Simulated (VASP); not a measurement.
# Mg in VASP: relaxation of the atoms with LDA

Aim: the relaxation of the atoms of Mg with LDA.

Everything below comes from runs of VASP 6.6.1. Logs are shortened: lines on timing, memory, paths and dates and some standing lists are left out, and cuts for length are marked.

## 1. The cell of the first run

The cell holds a slab with vacuum, 4 atoms: a = 3.147 Å, b = 3.147 Å, c = 21.558 Å, α = 90.00°, β = 90.00°, γ = 120.00°.

## 2. Relaxation of the atoms, LDA

Contents of INCAR:

```
SYSTEM = Mg
PREC = Accurate
ENCUT = 520
EDIFF = 1E-6
ISMEAR = 0
SIGMA = 0.1
LREAL = .FALSE.
LASPH = .TRUE.
NELM = 100
ALGO = Normal
ISIF = 2
LWAVE = .FALSE.
LCHARG = .FALSE.
LDIPOL = .TRUE.
IDIPOL = 3
DIPOL = 0.5 0.5 0.500
GGA = CA
IBRION = 2
NSW = 70
EDIFFG = -0.03
```

Contents of KPOINTS:

```
regular mesh
0
G
  9 9 1
  0 0 0
```

Contents of POSCAR:

```
Mg
1.0
    3.1466128692      0.0000000000      0.0000000000
   -1.5733064346      2.7250466806      0.0000000000
    0.0000000000      0.0000000000     21.5583329895
Mg
4
Selective dynamics
Direct
    0.6666666667      0.3333333333      0.3247004304  F F F
    0.3333333333      0.6666666667      0.4415668101  F F F
    0.6666666667      0.3333333333      0.5584331899  T T T
    0.3333333333      0.6666666667      0.6752995696  T T T
```

Potentials or basis: VASP PAW LDA potentials, release 64 (Mg).

On the command line:

```
$ cat potpaw_LDA.64/Mg/POTCAR > POTCAR
$ mpirun -np 1 vasp_std > vasp.out
```

OUTCAR:

```text
SYSTEM = Mg
   PREC = Accurate
   ENCUT = 520
   EDIFF = 1E-6
   ISMEAR = 0
   LREAL = .FALSE.
   LASPH = .TRUE.
   NELM = 100
   ISIF = 2
   GGA = CA
   IBRION = 2
   NSW = 70
   EDIFFG = -0.03

 ion  position               nearest neighbor table
   1  0.667  0.333  0.325-   2 3.11   2 3.11   2 3.11
   2  0.333  0.667  0.442-   1 3.11   1 3.11   1 3.11   3 3.11   3 3.11   3 3.11
   3  0.667  0.333  0.558-   4 3.11   4 3.11   4 3.11   2 3.11   2 3.11   2 3.11
   4  0.333  0.667  0.675-   3 3.11   3 3.11   3 3.11

  LATTYP: Found a hexagonal cell.
 ALAT       =     3.1466128692
 C/A-ratio  =     6.8512822790

  Lattice vectors:

 A1 = (   3.1466128692,   0.0000000000,   0.0000000000)
 A2 = (  -1.5733064346,   2.7250466806,   0.0000000000)
 A3 = (   0.0000000000,   0.0000000000,  21.5583329895)

Analysis of symmetry for initial positions (statically):
=====================================================================
 Subroutine PRICEL returns:
 Original cell was already a primitive cell.

 Routine SETGRP: Setting up the symmetry group for a
 hexagonal supercell.

 Subroutine GETGRP returns: Found 12 space group operations
 (whereof 12 operations were pure point group operations)
 out of a pool of 24 trial point group operations.

The static configuration has the point symmetry D_3d.

Analysis of symmetry for dynamics (positions and initial velocities):
=====================================================================
 Subroutine PRICEL returns:
 Original cell was already a primitive cell.

 Routine SETGRP: Setting up the symmetry group for a
 hexagonal supercell.

 Subroutine GETGRP returns: Found 12 space group operations
 (whereof 12 operations were pure point group operations)
 out of a pool of 24 trial point group operations.

The dynamic configuration has the point symmetry D_3d.

Analysis of constrained symmetry for selective dynamics:
=====================================================================
 Subroutine PRICEL returns:
 Original cell was already a primitive cell.

 Routine SETGRP: Setting up the symmetry group for a
 hexagonal supercell.

 Subroutine GETGRP returns: Found  6 space group operations
 (whereof  6 operations were pure point group operations)
 out of a pool of 24 trial point group operations.

The constrained configuration has the point symmetry C_3v.

 Subroutine INISYM returns: Found  6 space group operations
 (whereof  6 operations are pure point group operations),
 and found     1 'primitive' translations

----------------------------------------------------------------------------------------

                                     Primitive cell

  volume of cell :     184.8555

  direct lattice vectors                    reciprocal lattice vectors
     3.146612869  0.000000000  0.000000000     0.317802044  0.183483095  0.000000000
    -1.573306435  2.725046681  0.000000000     0.000000000  0.366966191  0.000000000
     0.000000000  0.000000000 21.558332989     0.000000000  0.000000000  0.046385776

  length of vectors
     3.146612869  3.146612869 21.558332989     0.366966191  0.366966191  0.046385776

  position of ions in fractional coordinates (direct lattice)
     0.666666667  0.333333333  0.324700430
     0.333333333  0.666666667  0.441566810
     0.666666667  0.333333333  0.558433190
     0.333333333  0.666666667  0.675299570

  ion indices of the primitive-cell ions
   primitive index   ion index
                 1           1
                 2           2
                 3           3
                 4           4

[... 24 lines left out ...]
 Found     12 irreducible k-points:

 Following reciprocal coordinates:
            Coordinates               Weight
  0.000000  0.000000  0.000000      1.000000
  0.111111  0.000000  0.000000      6.000000
  0.222222  0.000000  0.000000      6.000000
  0.333333  0.000000  0.000000      6.000000
  0.444444  0.000000  0.000000      6.000000
  0.111111  0.111111  0.000000      6.000000
  0.222222  0.111111  0.000000     12.000000
  0.333333  0.111111  0.000000     12.000000
  0.444444  0.111111  0.000000      6.000000
  0.222222  0.222222  0.000000      6.000000
  0.333333  0.222222  0.000000     12.000000
  0.333333  0.333333  0.000000      2.000000
   k-points           NKPTS =     12   k-points in BZ     NKDIM =     12   number of bands    NBANDS=      8
   number of dos      NEDOS =    301   number of ions     NIONS =      4
   total plane-waves  NPLWV =  92160
   dimension x,y,z NGX =    24 NGY =   24 NGZ =  160
   dimension x,y,z NGXF=    48 NGYF=   48 NGZF=  320
   ions per type =               4
   NGX,Y,Z   is equivalent  to a cutoff of  12.68, 12.68, 12.34 a.u.
   NGXF,Y,Z  is equivalent  to a cutoff of  25.36, 25.36, 24.68 a.u.
 SYSTEM =  Mg
   PREC   = accura    normal or accurate (medium, high low for compatibility)
   ISTART =      0    job   : 0-new  1-cont  2-samecut
   ICHARG =      2    charge: 1-file 2-atom 10-const
   ISPIN  =      1    spin polarized calculation?
   LNONCOLLINEAR =      F non collinear calculations
   LSORBIT =      F    spin-orbit coupling
   LASPH  =      T    aspherical Exc in radial PAW
   ENCUT  =  520.0 eV  38.22 Ry    6.18 a.u.   5.85  5.85 40.08*2*pi/ulx,y,z
   NELM   =    100;   NELMIN=  2; NELMDL= -5     # of ELM steps
   EDIFF  = 0.1E-05   stopping-criterion for ELM
   LREAL  =      F    real-space projection
   EDIFFG = -.3E-01   stopping-criterion for IOM
   NSW    =     70    number of steps for IOM
   IBRION =      2    ionic relax: 0-MD 1-quasi-New 2-CG
   NFREE  =      1    steps in history (QN), initial steepest desc. (CG)
   ISIF   =      2    stress and relaxation
   ISYM   =      2    0-nonsym 1-usesym 2-fastsym
   POTIM  = 0.5000    time-step for ionic-motion
   TEBEG  =    0.0;   TEEND  =   0.0 temperature during run
   PSTRESS=    0.0 pullay stress
   NELECT =       8.0000    total number of electrons
   NUPDOWN=      -1.0000    fix difference up-down
   EMIN   =  10.00;   EMAX   =-10.00  energy-range for DOS
   EFERMI =   0.00;   METHOD = LEGACY
   ISMEAR =     0;   SIGMA  =   0.10  broadening in eV -4-tet -1-fermi 0-gaus
   EFERMI_NEDOS =   21; number of points for ismear=-14 and -15
   IALGO  =     38    algorithm
   IMIX   =      4    mixing-type and parameters
     AMIX     =   0.40;   BMIX     =  1.00
     AMIX_MAG =   1.60;   BMIX_MAG =  1.00
  volume/ion in A,a.u.               =      46.21       311.87
  Fermi-wavevector in a.u.,A,eV,Ry     =   0.574770  1.086158  4.494827  0.330360
  Thomas-Fermi vector in A             =   1.616594
   LORBIT       =      0    0 simple, 1 ext, 2 COOP (PROOUT), +10 PAW based schemes
   GGA     = CA    functional components
   LHFCALC =     F    Hartree Fock is set to
   AEXX    =    0.0000 exact exchange contribution
   IVDW    =     0    specifies the selected vdW correction
   LEPSILON=     F    determine dielectric tensor
   LRPA    =     F    only Hartree local field effects (RPA)
 conjugate gradient relaxation of ions
 non-spin polarized calculation
 Gauss-broadening in eV      SIGMA  =   0.10
  energy-cutoff  :      520.00
  volume of cell :      184.86
 maximum number of plane-waves:      5002
 NGX is ok and might be reduce to    24
   NGX = 11   NGY = 11   NGZ = 81

--------------------------------------- Ionic step        1  -------------------------------------------

 number of electron       8.0000000 magnetization

 Free energy of the ion-electron system (eV)
  ---------------------------------------------------
  ext. energy  EPLUGINS =         0.00000000
  ---------------------------------------------------
  free energy    TOTEN  =        -6.47917157 eV

  energy without entropy =       -6.46693909  energy(sigma->0) =       -6.47305533

------------------------ aborting loop because EDIFF is reached ----------------------------------------

  FORCE on cell =-STRESS in cart. coord.  units (eV):
  Direction    XX          YY          ZZ          XY          YZ          ZX
  --------------------------------------------------------------------------------------
  -------------------------------------------------------------------------------------
  Total       -1.1977784     -1.1977784      0.1180171      0.0000000      0.0000000      0.0000000
  in kB      -10.3813692    -10.3813692      1.0228761      0.0000000      0.0000000      0.0000000
  external PRESSURE =      -6.5799541 kB  Pullay stress =       0.0000000 kB
[... 19 lines left out ...]
  FREE ENERGIE OF THE ION-ELECTRON SYSTEM (eV)
  ---------------------------------------------------
  free  energy   TOTEN  =        -6.4791715714 eV

  energy  without entropy=       -6.4669390877  energy(sigma->0) =       -6.47305533

 dipolmoment           0.000000      0.000000      0.000027 electrons x Angstroem

--------------------------------------- Ionic step        2  -------------------------------------------

 number of electron       8.0000000 magnetization

------------------------ aborting loop because EDIFF is reached ----------------------------------------
[... 71 lines left out ...]
--------------------------------------- Ionic step        4  -------------------------------------------

 number of electron       8.0000000 magnetization

 dipolmoment           0.000000      0.000000     -0.000520 electrons x Angstroem

 Free energy of the ion-electron system (eV)
  ---------------------------------------------------
  ext. energy  EPLUGINS =         0.00000000
  ---------------------------------------------------
  free energy    TOTEN  =        -6.48214633 eV

  energy without entropy =       -6.47035629  energy(sigma->0) =       -6.47625131

 E-fermi :  -0.7433     XC(G=0):  -4.9942

 val. band max:       -0.8043547659   @ k =   0.2222   0.0000   0.0000
 cond. band min:      -0.7003161212   @ k =   0.2222   0.2222   0.0000
 fundamental gap:      0.1040386447
 Fermi energy:        -0.7433233011

 k-point     1 :       0.0000    0.0000    0.0000
  band No.  band energies     occupation
      1      -7.5589      2.00000
      2      -6.7195      2.00000
      3      -5.3726      2.00000
      4      -3.5144      2.00000
      5      -1.7322      2.00000
      6       0.5464      0.00000
      7       2.1104      0.00000
      8       3.2800      0.00000
[... 111 lines left out ...]
 k-point    12 :       0.3333    0.3333    0.0000
  band No.  band energies     occupation
      1      -1.1069      2.00000
      2      -1.0859      2.00000
      3      -1.0707      2.00000
      4      -0.3713      0.00000
      5      -0.3525      0.00000
      6      -0.3446      0.00000
      7       0.8602      0.00000
      8       1.5478      0.00000

------------------------ aborting loop because EDIFF is reached ----------------------------------------

 vacuum level on the upper side and lower side of the slab       (xc-potential included)        -0.023        -0.147

  FORCE on cell =-STRESS in cart. coord.  units (eV):
  Direction    XX          YY          ZZ          XY          YZ          ZX
  --------------------------------------------------------------------------------------
  -------------------------------------------------------------------------------------
  Total       -1.2077300     -1.2077300      0.0675956     -0.0000000     -0.0000000     -0.0000000
  in kB      -10.4676210    -10.4676210      0.5858638     -0.0000000     -0.0000000     -0.0000000
  external PRESSURE =      -6.7831261 kB  Pullay stress =       0.0000000 kB
[... 19 lines left out ...]
  FREE ENERGIE OF THE ION-ELECTRON SYSTEM (eV)
  ---------------------------------------------------
  free  energy   TOTEN  =        -6.4821463275 eV

  energy  without entropy=       -6.4703562909  energy(sigma->0) =       -6.47625131

 reached required accuracy - stopping structural energy minimisation

 vacuum level on the upper side and lower side of the slab         3.197         3.074
```

Wall time 31 s (1 thread of Intel Xeon Platinum 8488C (Sapphire Rapids), shared host); peak memory 0.22 GiB.

Results:

```yaml
Free_energy: -6.4821 eV
Energy_gained_by_relaxing: 0.7 meV/atom
Ionic_steps: 4
Band_gap_on_the_k_mesh: zero (band 4 reaches -0.37 eV, above the bottom of band 5 at -1.73 eV)
```

Step by step:
```csv
step,energy change (eV),largest force on free atoms (eV/Å),pressure (GPa)
1,0.0000,0.1372,-0.66
2,-0.0010,0.1130,-0.66
3,-0.0028,0.0411,-0.67
4,-0.0030,0.0115,-0.68
```

Final structure:
```
CELL_PARAMETERS angstrom
3.14661 0.00000 0.00000
-1.57331 2.72505 0.00000
0.00000 0.00000 21.55833
ATOMIC_POSITIONS crystal
Mg 0.66667 0.33333 0.32470
Mg 0.33333 0.66667 0.44157
Mg 0.66667 0.33333 0.55675
Mg 0.33333 0.66667 0.67605
```

Levels at points of the mesh, in eV from the Fermi level:
```csv
k point,band 2,band 3,band 4,band 5,band 6,band 7
"(0.00, 0.00, 0.00)",-5.98,-4.63,-2.77,-0.99,1.29,2.85
```
